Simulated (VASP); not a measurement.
# NaSi16C16 (a cell with a defect) in VASP: notebook

One crystal, NaSi16C16 (a cell with a defect), is run at these levels: PBE; tasks: single point.

Program: VASP 6.6.1. These are calculated values, not measurements. Logs are shortened: lines on timing, memory, paths and dates and some standing lists are left out, and cuts for length are marked.

## Step 1: The crystal as given

The cell holds a defect, 33 atoms: a = 6.184 Å, b = 6.184 Å, c = 10.149 Å, α = 90.00°, β = 90.00°, γ = 120.00°.

## Step 2: Single point, PBE

File INCAR:

```
PREC = Accurate
ENCUT = 520
EDIFF = 1E-6
ISMEAR = 0
SIGMA = 0.02
LREAL = Auto
LASPH = True
NELM = 100
ALGO = Fast
ISIF = 2
LWAVE = False
LCHARG = False
GGA = PE
NBANDS = 90
NELECT = 134.0
```

File KPOINTS:

```
Automatic mesh
0
Gamma
  2 2 2
```

File POSCAR:

```
NaSi16C16
1.0
    6.1838730322      0.0000000000      0.0000000000
   -3.0919365161      5.3553911397      0.0000000000
    0.0000000000      0.0000000000     10.1485845858
Si C Na
16 16 1
Direct
    0.1679139974      0.3358283182      0.2497378801
    0.1697492509      0.3394988251      0.7472616438
    0.1679140382      0.8320860015      0.2497378801
    0.1697493321      0.8302506547      0.7472616438
    0.6666666411      0.3333334491      0.2565889832
    0.6666666411      0.3333334491      0.7376199052
    0.6641716399      0.8320860015      0.2497378801
    0.6605011609      0.8302506547      0.7472616438
    0.3306651094      0.1653326483      0.4990918642
    0.3735099553      0.1867551732      1.0042045680
    0.3333331940      0.6666667115      0.4961848578
    0.3333331940      0.6666667115      1.0022313865
    0.8346673720      0.1653326483      0.4990917657
    0.8132448893      0.1867551732      1.0042045680
    0.8346673485      0.6693348640      0.4990918642
    0.8132449170      0.6264900009      1.0042045680
    0.1661661325      0.3323325885      0.4360259268
    0.1774688551      0.3549380335      0.9362580486
    0.1661661043      0.8338337730      0.4360259268
    0.1774688894      0.8225311439      0.9362580486
    0.6666666411      0.3333334491      0.4410854501
    0.6666666411      0.3333334491      0.9247474779
    0.6676673453      0.8338337730      0.4360259268
    0.6450619310      0.8225311439      0.9362580486
    0.3375294604      0.1687648906      0.1882121575
    0.3307080267      0.1653541220      0.6872308095
    0.3333331940      0.6666667115      0.1886058084
    0.3333331940      0.6666667115      0.6820188511
    0.8312351016      0.1687648906      0.1882121575
    0.8346457667      0.1653541220      0.6872308095
    0.8312351996      0.6624705661      0.1882121575
    0.8346458748      0.6692919166      0.6872308095
   -0.0000001617      0.0000000000     -0.0307333498
```

Potentials or basis: VASP PAW PBE potentials, release 64 (Si, C, Na_pv).

On the command line:

```console
> cat potpaw_PBE.64/Si/POTCAR potpaw_PBE.64/C/POTCAR potpaw_PBE.64/Na_pv/POTCAR > POTCAR
> mpirun -np 1 vasp_std > vasp.out
```

OUTCAR:

```text
PREC = Accurate
   ENCUT = 520
   EDIFF = 1E-6
   ISMEAR = 0
   LREAL = Auto
   LASPH = True
   NELM = 100
   ISIF = 2
   GGA = PE
   NELECT = 134.0

 ion  position               nearest neighbor table
   1  0.168  0.336  0.250-  27 1.88  17 1.89  25 1.91  29 1.91  11 3.07   7 3.07   3 3.07  12 3.07
                             5 3.09   5 3.09  13 3.10   9 3.10   3 3.12   7 3.12  10 3.14  14 3.14
   2  0.170  0.339  0.747-  28 1.87  26 1.90  30 1.90  18 1.92  33 2.90   4 3.03   8 3.03  11 3.09
                             9 3.09  13 3.09   6 3.09   6 3.09  12 3.12
   3  0.168  0.832  0.250-  27 1.88  19 1.89  31 1.91  25 1.91  11 3.07   7 3.07   1 3.07  12 3.07
                             5 3.09   5 3.09   9 3.10  15 3.10   1 3.12   7 3.12  16 3.14  10 3.14
   4  0.170  0.830  0.747-  28 1.87  32 1.90  26 1.90  20 1.92  33 2.90   2 3.03   8 3.03  11 3.09
                            15 3.09   9 3.09   6 3.09   6 3.09  12 3.12
   5  0.667  0.333  0.257-  21 1.87  29 1.89  31 1.89  25 1.89  14 3.00  16 3.00  10 3.00  13 3.05
                            15 3.05   9 3.05   1 3.09   7 3.09   3 3.09   3 3.09   7 3.09   1 3.09
   6  0.667  0.333  0.738-  30 1.87  32 1.87  26 1.87  22 1.90  15 3.02   9 3.02  13 3.02   2 3.09
                             8 3.09   4 3.09   4 3.09   8 3.09   2 3.09  14 3.13  16 3.13  10 3.13
   7  0.664  0.832  0.250-  27 1.88  23 1.89  29 1.91  31 1.91  11 3.07   3 3.07   1 3.07  12 3.07
                             5 3.09   5 3.09  13 3.10  15 3.10   1 3.12   3 3.12  14 3.14  16 3.14
   8  0.661  0.830  0.747-  28 1.87  32 1.90  30 1.90  24 1.92  33 2.90   4 3.03   2 3.03  11 3.09
                            15 3.09  13 3.09   6 3.09   6 3.09  12 3.12
   9  0.331  0.165  0.499-  19 1.89  17 1.89  21 1.89  26 1.91   6 3.02   5 3.05  13 3.07  15 3.07
[... 19 lines left out ...]
  21  0.667  0.333  0.441-   5 1.87  15 1.89  13 1.89   9 1.89
  22  0.667  0.333  0.925-  14 1.76  16 1.76  10 1.76   6 1.90
  23  0.668  0.834  0.436-  13 1.89  15 1.89   7 1.89  11 1.89
  24  0.645  0.823  0.936-  12 1.80   8 1.92  33 1.93  14 2.07  16 2.07
  25  0.338  0.169  0.188-  10 1.88   5 1.89   3 1.91   1 1.91
  26  0.331  0.165  0.687-   6 1.87   4 1.90   2 1.90   9 1.91
  27  0.333  0.667  0.189-   1 1.88   3 1.88   7 1.88  12 1.89
  28  0.333  0.667  0.682-   4 1.87   2 1.87   8 1.87  11 1.89
  29  0.831  0.169  0.188-  14 1.88   5 1.89   7 1.91   1 1.91
  30  0.835  0.165  0.687-   6 1.87   8 1.90   2 1.90  13 1.91
  31  0.831  0.662  0.188-  16 1.88   5 1.89   3 1.91   7 1.91
  32  0.835  0.669  0.687-   6 1.87   8 1.90   4 1.90  15 1.91
  33  1.000  0.000  0.969-  20 1.93  24 1.93  18 1.93  16 2.03  10 2.03  14 2.03   8 2.90   2 2.90
                             4 2.90

  LATTYP: Found a hexagonal cell.
 ALAT       =     6.1838730322
 C/A-ratio  =     1.6411372829

  Lattice vectors:

 A1 = (   6.1838730322,   0.0000000000,   0.0000000000)
 A2 = (  -3.0919365161,   5.3553911397,   0.0000000000)
 A3 = (   0.0000000000,   0.0000000000,  10.1485845858)

Analysis of symmetry for initial positions (statically):
=====================================================================
 Subroutine PRICEL returns:
 Original cell was already a primitive cell.
[... 182 lines left out ...]
     AMIX     =   0.40;   BMIX     =  1.00
     AMIX_MAG =   1.60;   BMIX_MAG =  1.00
  volume/ion in A,a.u.               =      10.18        68.73
  Fermi-wavevector in a.u.,A,eV,Ry     =   1.204918  2.276964 19.753298  1.451826
  Thomas-Fermi vector in A             =   2.340629
   LORBIT       =      0    0 simple, 1 ext, 2 COOP (PROOUT), +10 PAW based schemes
   GGA     = PE    functional components
   LHFCALC =     F    Hartree Fock is set to
   AEXX    =    0.0000 exact exchange contribution
   IVDW    =     0    specifies the selected vdW correction
   LEPSILON=     F    determine dielectric tensor
   LRPA    =     F    only Hartree local field effects (RPA)
 non-spin polarized calculation
 RMM-DIIS sequential band-by-band and
 Gauss-broadening in eV      SIGMA  =   0.02
  energy-cutoff  :      520.00
  volume of cell :      336.09
 maximum number of plane-waves:      9074
 NGX is ok and might be reduce to    48
   NGX = 23   NGY = 23   NGZ = 37

 number of electron     133.9999996 magnetization

 Free energy of the ion-electron system (eV)
  ---------------------------------------------------
  ext. energy  EPLUGINS =         0.00000000
  ---------------------------------------------------
  free energy    TOTEN  =      -240.53667822 eV

  energy without entropy =     -240.53667822  energy(sigma->0) =     -240.53667822

 E-fermi :   8.5382     XC(G=0): -11.3707

 val. band max:        8.3935218147   @ k =   0.0000   0.0000   0.0000
 cond. band min:      10.5070747109   @ k =   0.0000   0.0000   0.0000
 fundamental gap:      2.1135528962
 Fermi energy:         8.5381709270

 k-point     1 :       0.0000    0.0000    0.0000
  band No.  band energies     occupation
      1     -16.0973      2.00000
      2     -16.0973      2.00000
      3     -15.6057      2.00000
      4      -7.2454      2.00000
      5      -6.1158      2.00000
      6      -5.9408      2.00000
[... 317 lines left out ...]
     78      13.5301      0.00000
     79      13.6424      0.00000
 [bands above 79 left out]

------------------------ aborting loop because EDIFF is reached ----------------------------------------

  FORCE on cell =-STRESS in cart. coord.  units (eV):
  Direction    XX          YY          ZZ          XY          YZ          ZX
  --------------------------------------------------------------------------------------
  -------------------------------------------------------------------------------------
  Total       22.1596086     22.1596086     -6.8454312      0.0000000      0.0000000      0.0000000
  in kB      105.6368474    105.6368474    -32.6327864      0.0000000      0.0000000      0.0000000
  external PRESSURE =      59.5469694 kB  Pullay stress =       0.0000000 kB

 VOLUME and BASIS-vectors are now :
 -----------------------------------------------------------------------------
  energy-cutoff  :      520.00
  volume of cell :      336.09
      direct lattice vectors                 reciprocal lattice vectors
     6.183873032  0.000000000  0.000000000     0.161710953  0.093363862  0.000000000
    -3.091936516  5.355391140  0.000000000     0.000000000  0.186727724  0.000000000
     0.000000000  0.000000000 10.148584586     0.000000000  0.000000000  0.098535908

 POSITION                                       TOTAL-FORCE (eV/Angst)
 -----------------------------------------------------------------------------------
     -0.00000      1.79849      2.53449         0.000000     -0.007793      0.010105
     -0.00000      1.81815      7.58365         0.000000     -0.000394      0.002912
     -1.53440      4.45615      2.53449        -0.006749      0.003897      0.010105
     -1.51737      4.44632      7.58365        -0.000341      0.000197      0.002912
      3.09194      1.78513      2.60401         0.000000      0.000000      0.008774
      3.09194      1.78513      7.48580         0.000000      0.000000      0.030720
[... 25 lines left out ...]
      3.09194      3.58432      6.97442         0.000000     -0.008107     -0.007212
      6.18387      0.00000      9.83668         0.000000      0.000000      0.012948
 -----------------------------------------------------------------------------------
    total drift:                                0.004484     -0.002180      0.036190

  FREE ENERGIE OF THE ION-ELECTRON SYSTEM (eV)
  ---------------------------------------------------
  free  energy   TOTEN  =      -240.5366782197 eV

  energy  without entropy=     -240.5366782197  energy(sigma->0) =     -240.53667822
```

OSZICAR:

```text
N       E                     dE             d eps       ncg     rms          rms(c)
DAV:   1     0.552080393806E+03    0.55208E+03   -0.60085E+04   720   0.139E+03
DAV:   2    -0.200931305904E+03   -0.75301E+03   -0.70844E+03   856   0.276E+02
DAV:   3    -0.268238189637E+03   -0.67307E+02   -0.66219E+02   872   0.849E+01
DAV:   4    -0.270747907600E+03   -0.25097E+01   -0.24972E+01   880   0.174E+01
DAV:   5    -0.270847626926E+03   -0.99719E-01   -0.99603E-01   936   0.332E+00    0.354E+01
RMM:   6    -0.240535156899E+03    0.30312E+02   -0.81853E+01   812   0.206E+01    0.164E+01
RMM:   7    -0.241062213054E+03   -0.52706E+00   -0.37251E+01   898   0.151E+01    0.759E+00
RMM:   8    -0.240557676523E+03    0.50454E+00   -0.35561E+00   955   0.704E+00    0.245E+00
RMM:   9    -0.240575696925E+03   -0.18020E-01   -0.73833E-01  1160   0.325E+00    0.114E+00
RMM:  10    -0.240533272448E+03    0.42424E-01   -0.27991E-01  1004   0.148E+00    0.322E-01
RMM:  11    -0.240539001883E+03   -0.57294E-02   -0.50831E-02  1229   0.701E-01    0.384E-01
RMM:  12    -0.240536761595E+03    0.22403E-02   -0.16187E-02   941   0.357E-01    0.642E-02
RMM:  13    -0.240536976696E+03   -0.21510E-03   -0.24827E-03  1207   0.193E-01    0.992E-02
RMM:  14    -0.240536779974E+03    0.19672E-03   -0.29789E-04  1041   0.601E-02    0.659E-02
RMM:  15    -0.240536669650E+03    0.11032E-03   -0.61409E-04   910   0.623E-02    0.123E-02
RMM:  16    -0.240536676988E+03   -0.73383E-05   -0.74523E-05  1208   0.330E-02    0.496E-03
RMM:  17    -0.240536678508E+03   -0.15197E-05   -0.25247E-05  1094   0.136E-02    0.755E-03
RMM:  18    -0.240536678220E+03    0.28822E-06   -0.30367E-06   749   0.598E-03
   1 F= -.24053668E+03 E0= -.24053668E+03  d E =-.540578E-25
```

Run time: 2 min. Hardware: 1 thread of Intel Xeon 6975P-C (Granite Rapids), shared host; peak memory 0.46 GiB.

What came out:

```yaml
Free_energy: -240.5367 eV
Largest_force: 0.090 eV/Å
Band_gap_on_the_k_mesh: 2.11 eV, direct
```

Forces in eV/Å, atoms in the order of the input:
```
Si   0.000 -0.008  0.010
Si   0.000  0.000  0.003
Si  -0.007  0.004  0.010
Si   0.000  0.000  0.003
Si   0.000  0.000  0.009
Si   0.000  0.000  0.031
Si   0.007  0.004  0.010
Si   0.000  0.000  0.003
Si   0.009  0.005  0.007
Si   0.048  0.027 -0.001
Si   0.000  0.000 -0.003
Si   0.000  0.000 -0.006
Si  -0.009  0.005  0.007
Si  -0.048  0.027 -0.001
Si   0.000 -0.011  0.007
Si   0.000 -0.055 -0.001
C    0.000  0.006  0.001
C    0.000  0.089 -0.014
C    0.006 -0.003  0.001
C    0.077 -0.044 -0.014
C    0.000  0.000 -0.003
C    0.000  0.000 -0.013
C   -0.006 -0.003  0.001
C   -0.077 -0.044 -0.014
C   -0.008 -0.004  0.000
C    0.007  0.004 -0.007
C    0.000  0.000 -0.030
C    0.000  0.000  0.008
C    0.008 -0.004  0.000
C   -0.007  0.004 -0.007
C    0.000  0.009  0.000
C    0.000 -0.008 -0.007
Na   0.000  0.000  0.013
```

Caveat: the k mesh is coarse (spacing up to 0.59 Å⁻¹), so the values aren't converged; the cell carries a net charge on a neutralising background, which shifts energy and pressure; the cell is charged against a uniform background, so pressure and absolute levels hang on convention. PBE gaps usually lie below the measured ones, often by a third to a half.

## Step 3: Single point, PBE

File INCAR:

```
PREC = Accurate
ENCUT = 520
EDIFF = 1E-7
ISMEAR = 0
SIGMA = 0.02
LREAL = Auto
LASPH = T
NELM = 100
ALGO = Fast
ISIF = 2
LWAVE = F
LCHARG = F
GGA = PE
NBANDS = 90
NELECT = 134.0
```

KPOINTS is that of step 2.

File POSCAR:

```
NaSi16C16
1.0
    6.1838730322      0.0000000000      0.0000000000
   -3.0919365161      5.3553911397      0.0000000000
    0.0000000000      0.0000000000     10.1485845858
Si C Na
16 16 1
Direct
    0.1675808752      0.3351620737      0.2488561807
    0.1710117170      0.3420237574      0.7458651929
    0.1675809125      0.8324191238      0.2488561807
    0.1710118276      0.8289883753      0.7458651929
    0.6666666411      0.3333334491      0.2560205296
    0.6666666411      0.3333334491      0.7389649203
    0.6648380496      0.8324191238      0.2488561807
    0.6579763860      0.8289883753      0.7458651929
    0.3307035104      0.1653518813      0.4980588137
    0.3670462426      0.1835232898      1.0061842530
    0.3333331940      0.6666667115      0.4944627458
    0.3333331940      0.6666667115      1.0032820748
    0.8346480422      0.1653518813      0.4980588137
    0.8164767185      0.1835232898      1.0061843515
    0.8346481156      0.6692963981      0.4980588137
    0.8164768004      0.6329537678      1.0061842530
    0.1661762158      0.3323527551      0.4354005194
    0.1777385582      0.3554771165      0.9382417735
    0.1661763568      0.8338238764      0.4354005194
    0.1777384428      0.8222616958      0.9382417735
    0.6666666411      0.3333334491      0.4407552563
    0.6666666411      0.3333334491      0.9268570332
    0.6676473579      0.8338238764      0.4354005194
    0.6445229296      0.8222616958      0.9382417735
    0.3378312938      0.1689157666      0.1888504731
    0.3304749581      0.1652376039      0.6868787407
    0.3333332874      0.6666668982      0.1886542881
    0.3333331940      0.6666667115      0.6809121944
    0.8310843059      0.1689157666      0.1888504731
    0.8347624789      0.1652376039      0.6868787407
    0.8310843236      0.6621688141      0.1888504731
    0.8347624863      0.6695251395      0.6868787407
   -0.0000001617      0.0000000000     -0.0741656133
```

Potentials or basis: VASP PAW PBE potentials, release 64 (Si, C, Na_pv).

On the command line:

```console
> cat potpaw_PBE.64/Si/POTCAR potpaw_PBE.64/C/POTCAR potpaw_PBE.64/Na_pv/POTCAR > POTCAR
> mpirun -np 1 vasp_std > vasp.out
```

Wall time 2.4 min (1 thread of Intel Xeon 6975P-C (Granite Rapids), shared host); peak memory 0.46 GiB.

Results (log left out):

- Free energy: -241.6567 eV
- Largest force: 4.400 eV/Å
- Band gap on the k mesh: 2.28 eV, direct

Forces in eV/Å, atoms in the order of the input:
```
Si   0.000 -0.050  0.047
Si   0.000  0.142 -0.018
Si  -0.044  0.025  0.047
Si   0.123 -0.071 -0.018
Si   0.000  0.000  0.079
Si   0.000  0.000  0.283
Si   0.044  0.025  0.047
Si  -0.123 -0.071 -0.018
Si   0.013  0.007  0.032
Si  -0.269 -0.155  0.335
Si   0.000  0.000 -0.044
Si   0.000  0.000  0.248
Si  -0.013  0.007  0.032
Si   0.269 -0.155  0.335
Si   0.000 -0.015  0.032
Si   0.000  0.311  0.335
C    0.000  0.007  0.074
C    0.000  0.131  0.344
C    0.006 -0.003  0.074
C    0.114 -0.066  0.344
C    0.000  0.000  0.100
C    0.000  0.000  0.329
C   -0.006 -0.003  0.074
C   -0.114 -0.066  0.344
C    0.006  0.004  0.193
C   -0.002 -0.001  0.089
C    0.000  0.000  0.105
C    0.000  0.000  0.009
C   -0.006  0.004  0.193
C    0.002 -0.001  0.089
C    0.000 -0.007  0.193
C    0.000  0.002  0.089
Na   0.000  0.000 -4.400
```

Levels at points of the mesh, in eV from the valence-band top:
| k point | band 63 | band 64 | band 65 | band 66 | band 67 | band 68 | band 69 | band 70 | band 71 | band 72 |
| --- | --- | --- | --- | --- | --- | --- | --- | --- | --- | --- |
| (0.00, 0.00, 0.00) | -0.66 | -0.66 | -0.15 | 0.00 | 0.00 | 2.28 | 2.28 | 2.89 | 2.99 | 3.05 |
| (0.50, 0.00, 0.00) | -1.36 | -1.09 | -0.95 | -0.66 | -0.44 | 2.93 | 3.02 | 3.67 | 3.85 | 4.22 |
| (0.00, 0.00, 0.50) | -1.13 | -0.26 | -0.26 | -0.20 | -0.20 | 2.36 | 2.36 | 2.90 | 3.02 | 3.02 |
| (0.50, 0.00, 0.50) | -1.14 | -1.13 | -0.95 | -0.94 | -0.67 | 3.34 | 3.58 | 3.64 | 3.84 | 3.89 |

Caveat: the k mesh is coarse (spacing up to 0.59 Å⁻¹), so the values aren't converged; the cell carries a net charge on a neutralising background, which shifts energy and pressure; the cell is charged against a uniform background, so pressure and absolute levels hang on convention. PBE gaps usually lie below the measured ones, often by a third to a half.
